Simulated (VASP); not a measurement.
# Hf2CuSb3 (P-4m2) in VASP: single point with PBEsol

Aim: the single point of Hf2CuSb3 with PBEsol.

Program: VASP 6.6.1. These are calculated values, not measurements. Logs are shortened: lines on timing, memory, paths and dates and some standing lists are left out, and cuts for length are marked.

## Step 1: The cell of the first run

It takes space group P-4m2 (No. 115, tetragonal). The conventional cell has a = 3.922 Å, b = 3.922 Å, c = 8.595 Å, α = 90.00°, β = 90.00°, γ = 90.00°. Hf (site symmetry 2mm) has 7 Sb at 2.95 to 3.03 Å and 2 Cu at 3.01 Å and 4 Hf at 3.92 Å within 4.0 Å. Within 4.0 Å of Cu (site symmetry -4m2) lie 8 Sb at 2.77 to 3.82 Å and 4 Hf at 3.01 Å and 4 Cu at 3.92 Å. Within 4.0 Å of Sb (site symmetry -4m2) lie 4 Cu at 2.77 Å and 4 Hf at 3.01 Å and 8 Sb at 3.82 to 3.92 Å. Within 4.0 Å of Sb (site symmetry 2mm) lie 5 Hf at 2.95 to 3.03 Å and 10 Sb at 3.44 to 3.92 Å and 2 Cu at 3.82 Å.

## Step 2: Single point, PBEsol

Contents of INCAR:

```
PREC = Accurate
ENCUT = 520
EDIFF = 1E-7
ISMEAR = 1
SIGMA = 0.1
LREAL = F
LASPH = T
NELM = 80
ALGO = Normal
ISIF = 2
LWAVE = F
LCHARG = F
GGA = PS
NBANDS = 32
```

Contents of KPOINTS:

```
Automatic mesh
0
Gamma
  5 5 2
```

Contents of POSCAR:

```
Hf2CuSb3
1.0
    3.9216000000      0.0000000000      0.0000000000
    0.0000000000      3.9216000000      0.0000000000
    0.0000000000      0.0000000000      8.5947000000
Hf Cu Sb
2 1 3
Direct
    0.0000000000      0.5000000000      0.7340000000
    0.5000000000      0.0000000000      0.2660000000
    0.0000000000      0.0000000000      0.0000000000
    0.5000000000      0.5000000000      0.0000000000
    0.0000000000      0.5000000000      0.3820000000
    0.5000000000      0.0000000000      0.6180000000
```

Potentials or basis: VASP PAW PBE potentials, release 64 (Hf_pv, Cu, Sb).

Started as:

```sh
cat potpaw_PBE.64/Hf_pv/POTCAR potpaw_PBE.64/Cu/POTCAR potpaw_PBE.64/Sb/POTCAR > POTCAR
mpirun -np 1 vasp_std > vasp.out
```

OUTCAR:

```text
PREC = Accurate
   ENCUT = 520
   EDIFF = 1E-7
   ISMEAR = 1
   LREAL = F
   LASPH = T
   NELM = 80
   ISIF = 2
   GGA = PS

 ion  position               nearest neighbor table
   1  0.000  0.500  0.734-   6 2.95   6 2.95   6 2.95   6 2.95   4 3.01   4 3.01   3 3.01   3 3.01
                             5 3.03
   2  0.500  0.000  0.266-   5 2.95   5 2.95   5 2.95   5 2.95   4 3.01   3 3.01   3 3.01   4 3.01
                             6 3.03
   3  0.000  0.000  0.000-   4 2.77   4 2.77   4 2.77   4 2.77   2 3.01   2 3.01   1 3.01   1 3.01

   4  0.500  0.500  0.000-   3 2.77   3 2.77   3 2.77   3 2.77   2 3.01   1 3.01   1 3.01   2 3.01

   5  0.000  0.500  0.382-   2 2.95   2 2.95   2 2.95   2 2.95   1 3.03   6 3.44   6 3.44   6 3.44
                             6 3.44
   6  0.500  0.000  0.618-   1 2.95   1 2.95   1 2.95   1 2.95   2 3.03   5 3.44   5 3.44   5 3.44
                             5 3.44

  LATTYP: Found a simple tetragonal cell.
 ALAT       =     3.9216000000
 C/A-ratio  =     2.1916309670

  Lattice vectors:

 A1 = (   3.9216000000,   0.0000000000,   0.0000000000)
 A2 = (   0.0000000000,   3.9216000000,   0.0000000000)
 A3 = (   0.0000000000,   0.0000000000,   8.5947000000)

Analysis of symmetry for initial positions (statically):
=====================================================================
 Subroutine PRICEL returns:
 Original cell was already a primitive cell.

 Routine SETGRP: Setting up the symmetry group for a
 simple tetragonal supercell.

 Subroutine GETGRP returns: Found  8 space group operations
 (whereof  8 operations were pure point group operations)
 out of a pool of 16 trial point group operations.

The static configuration has the point symmetry D_2d.

Analysis of symmetry for dynamics (positions and initial velocities):
=====================================================================
 Subroutine PRICEL returns:
 Original cell was already a primitive cell.

 Routine SETGRP: Setting up the symmetry group for a
 simple tetragonal supercell.

 Subroutine GETGRP returns: Found  8 space group operations
 (whereof  8 operations were pure point group operations)
 out of a pool of 16 trial point group operations.

The dynamic configuration has the point symmetry D_2d.

 Subroutine INISYM returns: Found  8 space group operations
 (whereof  8 operations are pure point group operations),
 and found     1 'primitive' translations

----------------------------------------------------------------------------------------

                                     Primitive cell

  volume of cell :     132.1774

  direct lattice vectors                    reciprocal lattice vectors
     3.921600000  0.000000000  0.000000000     0.254997960  0.000000000  0.000000000
     0.000000000  3.921600000  0.000000000     0.000000000  0.254997960  0.000000000
     0.000000000  0.000000000  8.594700000     0.000000000  0.000000000  0.116350774

  length of vectors
     3.921600000  3.921600000  8.594700000     0.254997960  0.254997960  0.116350774

  position of ions in fractional coordinates (direct lattice)
     0.000000000  0.500000000  0.734000000
     0.500000000  0.000000000  0.266000000
     0.000000000  0.000000000  0.000000000
     0.500000000  0.500000000  0.000000000
     0.000000000  0.500000000  0.382000000
     0.500000000  0.000000000  0.618000000

  ion indices of the primitive-cell ions
   primitive index   ion index
                 1           1
                 2           2
                 3           3
                 4           4
                 5           5
                 6           6

----------------------------------------------------------------------------------------

 KPOINTS: Automatic mesh

Automatic generation of k-mesh.
 Grid dimensions read from file:
 generate k-points for:    5    5    2

 Generating k-lattice:

  Cartesian coordinates                     Fractional coordinates (reciprocal lattice)
     0.050999592  0.000000000  0.000000000     0.200000000  0.000000000  0.000000000
     0.000000000  0.050999592  0.000000000     0.000000000  0.200000000  0.000000000
     0.000000000  0.000000000  0.058175387     0.000000000  0.000000000  0.500000000

  Length of vectors
     0.050999592  0.050999592  0.058175387

  Shift w.r.t. Gamma in fractional coordinates (k-lattice)
     0.000000000  0.000000000  0.000000000

 Subroutine IBZKPT returns following result:
 ===========================================

 Found     12 irreducible k-points:

 Following reciprocal coordinates:
            Coordinates               Weight
  0.000000  0.000000  0.000000      1.000000
  0.200000  0.000000  0.000000      4.000000
  0.400000  0.000000  0.000000      4.000000
  0.200000  0.200000  0.000000      4.000000
  0.400000  0.200000  0.000000      8.000000
  0.400000  0.400000  0.000000      4.000000
  0.000000  0.000000  0.500000      1.000000
  0.200000  0.000000  0.500000      4.000000
  0.400000  0.000000  0.500000      4.000000
  0.200000  0.200000  0.500000      4.000000
  0.400000  0.200000  0.500000      8.000000
  0.400000  0.400000  0.500000      4.000000
   k-points           NKPTS =     12   k-points in BZ     NKDIM =     12   number of bands    NBANDS=     32
   number of dos      NEDOS =    301   number of ions     NIONS =      6
   total plane-waves  NPLWV =  57600
   dimension x,y,z NGX =    30 NGY =   30 NGZ =   64
   dimension x,y,z NGXF=    60 NGYF=   60 NGZF=  128
   ions per type =               2   1   3
   NGX,Y,Z   is equivalent  to a cutoff of  12.72, 12.72, 12.38 a.u.
   NGXF,Y,Z  is equivalent  to a cutoff of  25.44, 25.44, 24.76 a.u.
 SYSTEM =  unknown system
   PREC   = accura    normal or accurate (medium, high low for compatibility)
   ISTART =      0    job   : 0-new  1-cont  2-samecut
   ICHARG =      2    charge: 1-file 2-atom 10-const
   ISPIN  =      1    spin polarized calculation?
   LNONCOLLINEAR =      F non collinear calculations
   LSORBIT =      F    spin-orbit coupling
   LASPH  =      T    aspherical Exc in radial PAW
   ENCUT  =  520.0 eV  38.22 Ry    6.18 a.u.   7.29  7.29 15.98*2*pi/ulx,y,z
   NELM   =     80;   NELMIN=  2; NELMDL= -5     # of ELM steps
   EDIFF  = 0.1E-06   stopping-criterion for ELM
   LREAL  =      F    real-space projection
   EDIFFG = 0.1E-05   stopping-criterion for IOM
   NSW    =      0    number of steps for IOM
   IBRION =     -1    ionic relax: 0-MD 1-quasi-New 2-CG
   NFREE  =      0    steps in history (QN), initial steepest desc. (CG)
   ISIF   =      2    stress and relaxation
   ISYM   =      2    0-nonsym 1-usesym 2-fastsym
   POTIM  = 0.5000    time-step for ionic-motion
   TEBEG  =    0.0;   TEEND  =   0.0 temperature during run
   PSTRESS=    0.0 pullay stress
   NELECT =      46.0000    total number of electrons
   NUPDOWN=      -1.0000    fix difference up-down
   EMIN   =  10.00;   EMAX   =-10.00  energy-range for DOS
   EFERMI =   0.00;   METHOD = LEGACY
   ISMEAR =     1;   SIGMA  =   0.10  broadening in eV -4-tet -1-fermi 0-gaus
   EFERMI_NEDOS =   21; number of points for ismear=-14 and -15
   IALGO  =     38    algorithm
   IMIX   =      4    mixing-type and parameters
     AMIX     =   0.40;   BMIX     =  1.00
     AMIX_MAG =   1.60;   BMIX_MAG =  1.00
  volume/ion in A,a.u.               =      22.03       148.66
  Fermi-wavevector in a.u.,A,eV,Ry     =   1.151529  2.176075 18.041595  1.326020
  Thomas-Fermi vector in A             =   2.288186
   LORBIT       =      0    0 simple, 1 ext, 2 COOP (PROOUT), +10 PAW based schemes
   GGA     = PS    functional components
   LHFCALC =     F    Hartree Fock is set to
   AEXX    =    0.0000 exact exchange contribution
   IVDW    =     0    specifies the selected vdW correction
   LEPSILON=     F    determine dielectric tensor
   LRPA    =     F    only Hartree local field effects (RPA)
 non-spin polarized calculation
 Methfessel and Paxton  Order N= 1 SIGMA  =   0.10
  energy-cutoff  :      520.00
  volume of cell :      132.18
 maximum number of plane-waves:      3588
 NGX is ok and might be reduce to    30
   NGX = 15   NGY = 15   NGZ = 31

 number of electron      46.0000015 magnetization

 Free energy of the ion-electron system (eV)
  ---------------------------------------------------
  ext. energy  EPLUGINS =         0.00000000
  ---------------------------------------------------
  free energy    TOTEN  =       -41.28019589 eV

  energy without entropy =      -41.26974570  energy(sigma->0) =      -41.27671250

 E-fermi :   7.1955     XC(G=0): -11.0382

 val. band max:        7.1899322257   @ k =   0.2000   0.2000   0.5000
 cond. band min:       7.1995616226   @ k =   0.4000   0.2000   0.5000
 fundamental gap:      0.0096293969
 Fermi energy:         7.1954566033

 k-point     1 :       0.0000    0.0000    0.0000
  band No.  band energies     occupation
      1     -23.7810      2.00000
      2     -23.7683      2.00000
      3     -23.7211      2.00000
      4     -23.7211      2.00000
      5     -23.6910      2.00000
      6     -23.6910      2.00000
[... 24 lines left out ...]
     31       9.8647      0.00000
     32      12.1180      0.00000

 k-point     2 :       0.2000    0.0000    0.0000
  band No.  band energies     occupation
      1     -23.7779      2.00000
      2     -23.7675      2.00000
      3     -23.7392      2.00000
      4     -23.7187      2.00000
      5     -23.7102      2.00000
      6     -23.6886      2.00000
[... 24 lines left out ...]
     31      11.4883      0.00000
     32      11.6728      0.00000
[... 313 lines left out ...]
     31      11.4108      0.00000
     32      11.8534      0.00000

 k-point    12 :       0.4000    0.4000    0.5000
  band No.  band energies     occupation
      1     -23.7648      2.00000
      2     -23.7632      2.00000
      3     -23.7602      2.00000
      4     -23.7598      2.00000
      5     -23.7338      2.00000
      6     -23.7327      2.00000
[... 24 lines left out ...]
     31      10.5490      0.00000
     32      11.0014      0.00000

------------------------ aborting loop because EDIFF is reached ----------------------------------------

  FORCE on cell =-STRESS in cart. coord.  units (eV):
  Direction    XX          YY          ZZ          XY          YZ          ZX
  --------------------------------------------------------------------------------------
  -------------------------------------------------------------------------------------
  Total       -3.9354646     -3.9354646     -2.7876329      0.0000000      0.0000000      0.0000000
  in kB      -47.7033939    -47.7033939    -33.7900511      0.0000000      0.0000000      0.0000000
  external PRESSURE =     -43.0656130 kB  Pullay stress =       0.0000000 kB

 VOLUME and BASIS-vectors are now :
 -----------------------------------------------------------------------------
  energy-cutoff  :      520.00
  volume of cell :      132.18
      direct lattice vectors                 reciprocal lattice vectors
     3.921600000  0.000000000  0.000000000     0.254997960  0.000000000  0.000000000
     0.000000000  3.921600000  0.000000000     0.000000000  0.254997960  0.000000000
     0.000000000  0.000000000  8.594700000     0.000000000  0.000000000  0.116350774

 POSITION                                       TOTAL-FORCE (eV/Angst)
 -----------------------------------------------------------------------------------
      0.00000      1.96080      6.30851         0.000000      0.000000      0.257620
      1.96080      0.00000      2.28619         0.000000     -0.000000     -0.257620
      0.00000      0.00000      0.00000         0.000000      0.000000     -0.000000
      1.96080      1.96080      0.00000         0.000000      0.000000     -0.000000
      0.00000      1.96080      3.28318        -0.000000      0.000000     -0.240480
      1.96080      0.00000      5.31152         0.000000      0.000000      0.240480
 -----------------------------------------------------------------------------------
    total drift:                               -0.000000      0.000000      0.000000

  FREE ENERGIE OF THE ION-ELECTRON SYSTEM (eV)
  ---------------------------------------------------
  free  energy   TOTEN  =       -41.2801958937 eV

  energy  without entropy=      -41.2697457030  energy(sigma->0) =      -41.27671250
```

Run time: 2.9 min. Hardware: 1 thread of Intel Xeon 8259CL, shared host; peak memory 0.26 GiB.

What came out:

- Free energy: -41.2802 eV
- Pressure: -4.3 GPa
- Largest force: 0.258 eV/Å
- Band gap on the k mesh: zero (bands 23 and 24 overlap by 2.14 eV)

Forces on the atoms (eV/Å):
```
Hf   0.000  0.000  0.258
Hf   0.000  0.000 -0.258
Cu   0.000  0.000  0.000
Sb   0.000  0.000  0.000
Sb   0.000  0.000 -0.240
Sb   0.000  0.000  0.240
```

Stress tensor (GPa, compression positive):
```
-4.77  0.00  0.00
 0.00 -4.77  0.00
 0.00  0.00 -3.38
```

Levels at points of the mesh, in eV from the Fermi level:
```tsv
k point	band 21	band 22	band 23	band 24	band 25	band 26
(0.00, 0.00, 0.00)	-1.04	-0.94	0.91	0.91	0.96	1.83
(0.00, 0.00, 0.50)	-1.16	-0.70	-0.48	1.09	1.09	1.77
```

Caveat: the k points lie up to 0.37 Å⁻¹ apart, too coarse for converged energies and pressures of a metal; the PAW data sets were made with another functional, which shifts forces and pressure a little; spin-orbit coupling is left out, which moves the levels of the heavy elements.
